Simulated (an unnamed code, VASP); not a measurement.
# InSe: VASP beside the unnamed code, part 2 of 2

Aim: how closely do two programs agree when they are given the same cell, functional and k mesh? The cell is taken from a series of runs on this material, whose earlier steps may have relaxed, scaled, displaced or heated it; both programs get it as it stands.

VASP 6.6.1 and the unnamed code.

So far: Starting point; VASP: single point, PBE0.

## Step 3: unnamed code: single point, PBE0

Level of this step: the unnamed code beside VASP: Kohn-Sham DFT, plane waves, PBE0 (unnamed code).

The unnamed code runs on its default PAW (the set named soft_2) files.

The same cell, functional and mesh now go to the unnamed code, which takes its cutoff from its data sets.

File input.yaml:

```yaml
crystal:
  lattice:
    - [4.0283608186, 0.0, 0.0]
    - [-2.0141804093, 3.4886628045, 0.0]
    - [0.0, 0.0, 34.0]
  atoms:
    - { symbol: Se, position: [0.3333333333, 0.6666666667, 0.4208345916] }
    - { symbol: In, position: [0.6666666667, 0.3333333333, 0.4589064024] }
    - { symbol: In, position: [0.6666666667, 0.3333333333, 0.5410935976] }
    - { symbol: Se, position: [0.3333333333, 0.6666666667, 0.5791654084] }
  periodic: [true, true, false]
kpoints:
  mp_grid: { grid: [6, 6, 1] }
  band_path:
    path:
      - [0.0, 0.0, 0.0]
      - [0.5, 0.0, 0.0]
      - [0.3333333333, 0.3333333333, 0.0]
      - [0.1, 0.1, 0.0]
    npoints: 1
hamiltonian:
  xc: pbe0
scf:
  occupations: { method: fixed }
  n_extra_bands: 5
output:
  eigenvalues: true
```

Launch:

```console
> dft run input.yaml --threads 3 --pin off --max-ram 92160MiB --backend cuda --devices 1 --max-vram 13GiB --events-out ev --progress --plain --runs-dir out
```

Numbers of over 12 decimals in the logs are rounded to 6 here.

Log:

```text
scf.n_extra_bands = 5 over 29 filled bands (N_el = 58.0): the run solves 34 bands
GPUs: using 1 of 1 available (devices: 1).
Engine: dft, x86_64-unknown-linux-gnu
Pseudopotentials: kind: paw
Pseudopotential: Se, paw, valence charge 16, recommended cutoff 420 eV (normal), Se.paw
Pseudopotential: In, paw, valence charge 13, recommended cutoff 420 eV (normal), In.paw
Functional definition: PBE0
  parameter a = 0.25
  parameter kappa = 0.804
  parameter beta = 0.066725
  exchange = (1 - a)*pbe_x(kappa = kappa, mu = beta*pi^2/3) + a*exact_x
  correlation = pbe_c(beta = beta)
davidson cushion auto → on  (no smearing: the cushion is to keep the highest requested band from converging to the state above it; pin scf.eigensolver.cushion to override)
device memory: the entry about to start is reckoned to put 4.3 GiB on a device that reports 49.4 GiB free (of which the cap on the GPU budget leaves the run 13.0 GiB)
GPU FFT provider: cuFFT
GPU libraries: cuBLAS 13.8.2, cuFFT 12.4.0, cuSOLVER 12.3.4
Crystal: 4 atoms, lattice volume = 477.822 Å³
Basis set: ecut = 420 eV, 9353 PW (Γ)
Bands: 34, of which v1, the nominal top of the filled ones, is band 29 counted from 1 (28 counted from 0)
Symmetry: 12 space group operations
Space group: P-6m2 (ITA 187), of the structure as read, at distance tolerance 7.8e-5 Å
k-points: 7 of 36 (time reversal used)
Non-local potential: Se, projectors of the file, l = 0: 2, l = 1: 2, l = 2: 3, l = 3: 1
Non-local potential: In, projectors of the file, l = 0: 2, l = 1: 2, l = 2: 2, l = 3: 2
PAW form: soft (Blöchl's): semilocal exchange-correlation on the pseudo side does not see the compensation charge
PAW frozen core: Se, regenerated for the run's functional, and the local potential with it (the file was generated under x = pbe(κ = 0.804, μ = 0.219515), c = pbe(β = 0.066725))
PAW frozen core: In, regenerated for the run's functional, and the local potential with it (the file was generated under x = pbe(κ = 0.804, μ = 0.219515), c = pbe(β = 0.066725))
PAW one-centre angular grid: Se, 590 points (default); XC on 64 Gauss nodes
PAW one-centre angular grid: In, 590 points (default); XC on 64 Gauss nodes
Initial density: superposition of atomic densities (neutral atoms: chi_scale 0, normalization atom), corrected by the library's trained network
Initial wavefunctions: pseudopotential atomic-orbital guess
GPU buffer pool allocated for 174960 grid points (all kernels)
GPU transforms: local potential and band sums: pruned to the plane-wave sphere, on 27×27×225
Functional: x = pbe(κ = 0.804, μ = 0.219515), c = pbe(β = 0.066725), warm-up for x = 0.75 pbe(κ = 0.804, μ = 0.219515) + 0.25 exact, c = pbe(β = 0.066725)
SCF iter   1: F=—  HF=-22135.922827 eV  |F-HF|=—  |Δ(HF+E_count)|=         —  Δρ=1.11e-3  dr2=1.43e-2  ethr=1.77e-3  ⟨swp⟩=8.6  Hψ=1044  notcnv=0
preconditioner: auto → none  [insulator: Δε(μ)=1.626 eV  Ē_g=13.452 eV  n_scr=62 (ndim 8)  ℏωp=10.5 eV  f_vac=0.738]
SCF iter   2: F=—  HF=-22135.926841 eV  |F-HF|=—  |Δ(HF+E_count)|=   4.01e-3  Δρ=8.68e-4  dr2=2.53e-2  ethr=2.47e-5  ⟨swp⟩=6.3  Hψ=779  notcnv=0  defer=1
iter 3 solved again at ethr=2.08e-6 eV; its pass at ethr=2.47e-5 eV (dr2=1.21e-3 eV) is discarded
SCF iter   3: F=—  HF=-22135.922691 eV  |F-HF|=—  |Δ(HF+E_count)|=   4.15e-3  Δρ=2.70e-4  dr2=1.28e-3  ethr=2.08e-6  ⟨swp⟩=4.1  Hψ=1229  notcnv=0  defer=1
SCF iter   4: F=-22135.922676 eV  HF=-22135.922622 eV  |F-HF|=5.40e-5  |Δ(HF+E_count)|=   6.90e-5  Δρ=1.05e-4  dr2=4.99e-5  ethr=2.08e-6  ⟨swp⟩=4.3  Hψ=587  notcnv=0  defer=1
SCF 1 stopped early in 4 iterations: F = -22135.922676 eV  dr2 = 4.99e-5
  greatest PAW one-centre occupation: 1.000 electrons in one spin orbital (limit 2), on the Se atom at site 0 (counted from 0), in its partial waves of l = 2
device memory: the entry about to start is reckoned to put 5.1 GiB (of the 5.2 GiB reckoned in all, the device holds 0.1 GiB already) on a device that reports 57.0 GiB free (of which the cap on the GPU budget leaves the run 12.9 GiB)
GPU FFT provider: cuFFT
GPU libraries: cuBLAS 13.8.2, cuFFT 12.4.0, cuSOLVER 12.3.4
Initial density: handed on by an earlier stage of this run
Initial wavefunctions: those handed on with the density
GPU buffer pool allocated for 174960 grid points (all kernels)
GPU transforms: local potential and band sums: pruned to the plane-wave sphere, on 27×27×225
Functional: x = 0.75 pbe(κ = 0.804, μ = 0.219515) + 0.25 exact, c = pbe(β = 0.066725)
Exchange kernel: α = 0.2500, full range, Wigner–Seitz truncation, v(0) = 22521.9704 eV·Å³, q-mesh 6×6×1, nearest image of the exchange supercell L = 24.17 Å, pair-density grid 20×20×150, without the augmentation charges, whose exchange is taken in its separable form by FFT convolution over the k-point mesh (sized by the pseudopotential files, 24×24×240 at the most), smooth part of the exact exchange by density-matrix convolution in up to 10.73 GiB of GPU memory as planned if the GPU has room (build and FFT work areas not counted)
Frozen-core exchange: fock
SCF iter   1: F=—  HF=-22145.397772 eV  |F-HF|=—  |Δ(HF+E_count)|=         —  Δρ=2.47e-3  dr2=3.34e-2  ethr=8.61e-7  ⟨swp⟩=12.6  Hψ=1412  notcnv=0
preconditioner: auto → none  [insulator: Δε(μ)=2.980 eV  Ē_g=16.115 eV  n_scr=62 (ndim 8)  ℏωp=10.5 eV  f_vac=0.737]
SCF iter   2: F=—  HF=-22145.388784 eV  |F-HF|=—  |Δ(HF+E_count)|=   8.99e-3  Δρ=1.32e-3  dr2=2.57e-2  ethr=8.61e-7  ⟨swp⟩=7.0  Hψ=1094  notcnv=0
SCF iter   3: F=—  HF=-22145.385025 eV  |F-HF|=—  |Δ(HF+E_count)|=   3.76e-3  Δρ=6.46e-4  dr2=8.60e-3  ethr=8.61e-7  ⟨swp⟩=6.0  Hψ=1010  notcnv=0
SCF iter   4: F=—  HF=-22145.405340 eV  |F-HF|=—  |Δ(HF+E_count)|=   2.03e-2  Δρ=7.49e-4  dr2=3.97e-3  ethr=8.61e-7  ⟨swp⟩=5.4  Hψ=1036  notcnv=0
SCF iter   5: F=—  HF=-22145.404596 eV  |F-HF|=—  |Δ(HF+E_count)|=   7.44e-4  Δρ=3.59e-4  dr2=6.98e-4  ethr=8.61e-7  ⟨swp⟩=4.1  Hψ=613  notcnv=0
SCF iter   6: F=—  HF=-22145.405128 eV  |F-HF|=—  |Δ(HF+E_count)|=   5.32e-4  Δρ=1.47e-4  dr2=1.11e-4  ethr=8.61e-7  ⟨swp⟩=4.3  Hψ=661  notcnv=0
SCF iter   7: F=-22145.405104 eV  HF=-22145.405107 eV  |F-HF|=2.84e-6  |Δ(HF+E_count)|=   2.17e-5  Δρ=3.44e-5  dr2=1.28e-5  ethr=1.45e-7  ⟨swp⟩=3.3  Hψ=579  notcnv=0
SCF 2 stopped early in 7 iterations: F = -22145.405104 eV  dr2 = 1.28e-5
hybrid outer 1: dexx = +2.501e-2 eV, tail = 1.44e-4 eV
GPU FFT provider: cuFFT
GPU libraries: cuBLAS 13.8.2, cuFFT 12.4.0, cuSOLVER 12.3.4
GPU buffer pool allocated for 174960 grid points (all kernels)
GPU transforms: local potential and band sums: pruned to the plane-wave sphere, on 27×27×225
Exchange kernel: α = 0.2500, full range, Wigner–Seitz truncation, v(0) = 22521.9704 eV·Å³, q-mesh 6×6×1, nearest image of the exchange supercell L = 24.17 Å, pair-density grid 20×20×150, without the augmentation charges, whose exchange is taken in its separable form by FFT convolution over the k-point mesh (sized by the pseudopotential files, 24×24×240 at the most), smooth part of the exact exchange by density-matrix convolution in up to 7.99 GiB of GPU memory as planned if the GPU has room (build and FFT work areas not counted)
Frozen-core exchange: fock
SCF iter   1: F=—  HF=-22145.405344 eV  |F-HF|=—  |Δ(HF+E_count)|=         —  Δρ=3.94e-5  dr2=2.52e-5  ethr=1.24e-6  ⟨swp⟩=2.6  Hψ=529  notcnv=0
preconditioner: auto → none  [insulator: Δε(μ)=3.056 eV  Ē_g=16.116 eV  n_scr=62 (ndim 8)  ℏωp=10.5 eV  f_vac=0.738]
iter 2 solved again at ethr=2.50e-9 eV; its pass at ethr=3.69e-8 eV (dr2=1.45e-6 eV) is discarded
SCF iter   2: F=—  HF=-22145.405343 eV  |F-HF|=—  |Δ(HF+E_count)|=   1.49e-7  Δρ=2.02e-5  dr2=2.03e-6  ethr=2.50e-9  ⟨swp⟩=3.0  Hψ=1367  notcnv=0  defer=1
SCF iter   3: F=—  HF=-22145.405345 eV  |F-HF|=—  |Δ(HF+E_count)|=   1.96e-6  Δρ=9.50e-6  dr2=6.56e-7  ethr=2.50e-9  ⟨swp⟩=4.4  Hψ=736  notcnv=0
SCF iter   4: F=-22145.405345 eV  HF=-22145.405345 eV  |F-HF|=3.09e-8  |Δ(HF+E_count)|=   1.07e-7  Δρ=2.40e-6  dr2=4.51e-8  ethr=9.08e-10  ⟨swp⟩=3.3  Hψ=600  notcnv=0
SCF 3 converged in 4 iterations: F = -22145.405345 eV  dr2 = 4.51e-8
  greatest PAW one-centre occupation: 1.000 electrons in one spin orbital (limit 2), on the Se atom at site 3 (counted from 0), in its partial waves of l = 2
hybrid outer 2: dexx = +2.869e-6 eV, tail = 1.95e-7 eV, Δε = 6.73e-3 eV (about 4.37e-4 eV left of the loop's levels)
device memory: the entry about to start is reckoned to put 1.5 GiB on a device that reports 54.2 GiB free (of which the cap on the GPU budget leaves the run 13.0 GiB)
NSCF: frozen V_eff on 4 k-points
hybrid SCF converged: 2 outer / 11 inner (+4 warm-up), last move |dexx| = 2.87e-6 eV, tail = 1.95e-7 eV
Stability not checked: this state was not tested for a lower state beside it, because the functional holds exact exchange (a hybrid, or Hartree-Fock), whose exchange loop this test does not read (fock_operator; see scf.lower_state_search)
Free energy (F): -22145.405345 eV
Frozen-core exchange: fock
Harris-Foulkes:  -22145.405345 eV  (|F-HF|=3.09e-8)
Internal energy: -22145.405345 eV  (E = F + TS)
E sigma→0 (E₀):  -22145.405345 eV
Fermi energy:    -6.892028 eV
--- Per-component energies (eV) ---
  E_band       = -1806.881814
  E_kinetic    = 720.520491
  E_local      = -135852.202495  (includes V_loc(G=0)·N_el)
  E_nonlocal   = -457.519756
  E_hartree    = 67258.596117
  E_xc         = -489.707635
  E_vxc        = -303.100609  (∫ρ·V_xc dr)
  E_exx        = -225.066402  (= α·E_x^exact, valence–valence)
  E_paw        = -12064.600680  (= ΣΔE_a)
  E_vpaw       = 18.351604  (= ΣTr[D̂ρ^β])
  E_aug_tail   = -0.001153  (compensation charges beyond the density's cutoff)
  E_ewald      = 58965.720703
  E_core_change = -1.144536  (= ΣΔE_core)
  E_smearing   = -0.000000  (= −TS)
  E_closure    = 0.000000  (closes the sum)
  Σ components = -22145.405345   (vs F -22145.405345, Δ=0.00e0)
--- Band table (eV; the first three rows and the last of 7) ---
  k-point 0: bands = [... 25 lower, -7.4181, -7.3339, -7.3339, -6.9506, -3.8345, -2.5586, -0.2069, -0.2069, ... 1 higher]
  k-point 1: bands = [... 25 lower, -8.4608, -7.7541, -7.6356, -6.8920, -2.8491, -1.8953, -0.9102, -0.0536, ... 1 higher]
  k-point 2: bands = [... 25 lower, -8.8177, -8.3219, -8.1517, -7.2586, -3.0291, -2.7166, -0.8337, -0.5169, ... 1 higher]
  k-point 6: bands = [... 25 lower, -9.9543, -8.8631, -8.3552, -8.0329, -3.0393, -2.1833, -1.3893, -0.2775, ... 1 higher]
  the weakly bound empty levels are not read free of the cell's end (exact_exchange)
```

Run time: 31 s. Hardware: 1 × NVIDIA H100 80GB HBM3 (shared by up to 6 runs) with 3 threads of AMD EPYC 7R13 (Zen 3), shared host; peak memory 1.8 GiB.

## Step 4: Side by side

Known differences besides the potentials themselves: exact exchange at q = 0 is treated differently, which shows on coarse meshes; VASP keeps PBE cores, the unnamed code makes them for the functional; fixed occupations in the unnamed code, narrow Gaussian smearing in VASP; the unnamed code cuts the interaction across the vacuum, VASP repeats the sheet with a dipole correction (LDIPOL); the data sets hold 58 valence electrons in the unnamed code (on its default PAW (the set named soft_2) files) and 38 in VASP; the cutoff is 420 eV in the unnamed code and 400 eV in VASP; VASP takes a coarser grid for exact exchange (PRECFOCK = Fast). Total energies have different zeros and are not compared.

The two programs side by side:

| quantity | unnamed code | VASP | difference |
| --- | --- | --- | --- |
| gap on the k mesh (eV) | 3.058 | 3.057 | +0.001 |

A gap on the mesh is an upper bound, since the band edges may lie between its points. Where the cell holds vacuum, a pressure given here is an average over it and none of the material.

## Step 5: Summary of results

```json
{"difference in gap on the k mesh (single point, PBE0)": "9.1e-4 eV"}
```

The difference in gap on the k mesh is 9.1e-4 eV (single point, PBE0), within the 0.08 eV picked in this series as the mark of a large difference. The data sets hold unlike numbers of valence electrons (58 in the unnamed code and 38 in VASP), so part of the differences may come from the potentials. Such differences can come from data sets, numerical settings and the points named under the comparisons, not from the functional's error against experiment.

[Lines on the potential files, build, host, timing and source positions are cut from VASP's logs without a mark.]

[Logs are printed without paths, hosts, clocks, repeated set-up lines and the standing remarks that a program may print on its own settings, such as how far it seeks lower states.]

[Hosts, paths, dates, database ids (printed as entryN), source tags and the programs' standing remarks are cut or masked in the printed files.]

[VASP runs that did not converge can be left out without a line of their own.]
